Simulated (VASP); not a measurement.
# VASP 6.6.1 run: TlF

INCAR

```
NBANDS = 17
PREC = Accurate
IBRION = -1
MAGMOM = 1 -1
LASPH = .TRUE.
ISMEAR = 1
ENCUT = 520
GGA = PE
NELM = 120
SIGMA = 0.1
LWAVE = .FALSE.
ISIF = 2
ISPIN = 2
EDIFF = 1E-7
LREAL = .FALSE.
LCHARG = .FALSE.
NSW = 0
```

KPOINTS

```
KPOINTS created by Atomic Simulation Environment
0
Gamma
8 8 8
0 0 0
```

POSCAR

```
Tl F
 1.0000000000000000
     0.0272879304000000    2.7563566042000001    2.7563566042000001
     2.7563566042000001    0.0272879304000000    2.7563566042000001
     2.7836445346000001    2.7836445346000001    0.0000000000000000
 Tl  F
   1   1
Cartesian
  0.0000000000000000  0.0000000000000000  0.0000000000000000
  2.7836445346000001  2.7836445346000001  2.7563566042000001
```

The recommended PBE PAW datasets give the neutral cell 20 valence electrons.

Command

```
mpirun -np 1 vasp_std
```

Predict the outcome of this run.

It converged. Results: pressure 3.4 GPa; magnetic moment of the cell 0.00 μB.

OSZICAR

```
N       E                     dE             d eps       ncg     rms          rms(c)
DAV:   1     0.991101827963E+02    0.99110E+02   -0.11103E+04  6820   0.109E+03
DAV:   2    -0.549255212497E+01   -0.10460E+03   -0.10173E+03  7399   0.262E+02
DAV:   3    -0.817236271473E+01   -0.26798E+01   -0.26745E+01  7968   0.390E+01
DAV:   4    -0.818458953249E+01   -0.12227E-01   -0.12226E-01  8181   0.291E+00
DAV:   5    -0.818469696507E+01   -0.10743E-03   -0.10743E-03  8075   0.269E-01    0.100E+01
DAV:   6    -0.742990742728E+01    0.75479E+00   -0.47243E+00  6645   0.194E+01    0.382E+00
DAV:   7    -0.743238551258E+01   -0.24781E-02   -0.35893E-01  6763   0.383E+00    0.177E+00
DAV:   8    -0.741397721369E+01    0.18408E-01   -0.38251E-02  6922   0.164E+00    0.122E+00
DAV:   9    -0.741295640137E+01    0.10208E-02   -0.81585E-03  7179   0.736E-01    0.176E-01
DAV:  10    -0.741350994082E+01   -0.55354E-03   -0.16287E-03  7419   0.261E-01    0.829E-02
DAV:  11    -0.741383231951E+01   -0.32238E-03   -0.25665E-04  6703   0.116E-01    0.256E-02
DAV:  12    -0.741387112310E+01   -0.38804E-04   -0.58216E-05  7404   0.558E-02    0.116E-02
DAV:  13    -0.741387211694E+01   -0.99384E-06   -0.29747E-06  7363   0.130E-02    0.608E-03
DAV:  14    -0.741387250447E+01   -0.38753E-06   -0.76653E-07  6978   0.646E-03    0.231E-03
DAV:  15    -0.741387263004E+01   -0.12557E-06   -0.25018E-07  7174   0.349E-03    0.788E-04
DAV:  16    -0.741387261862E+01    0.11417E-07   -0.58564E-08  5792   0.176E-03
   1 F= -.74138726E+01 E0= -.74138888E+01  d E =0.484298E-04  mag=    -0.0000
```

On sound settings PBE gives a gap of 1.90 eV on its mesh and a pressure of 3.4 GPa for the intended cell.

The VASP run behind this (2 atoms in its input) took 2 min of wall time on one MPI rank of Intel Xeon Platinum 8488C. The host was shared, so the time is rough.
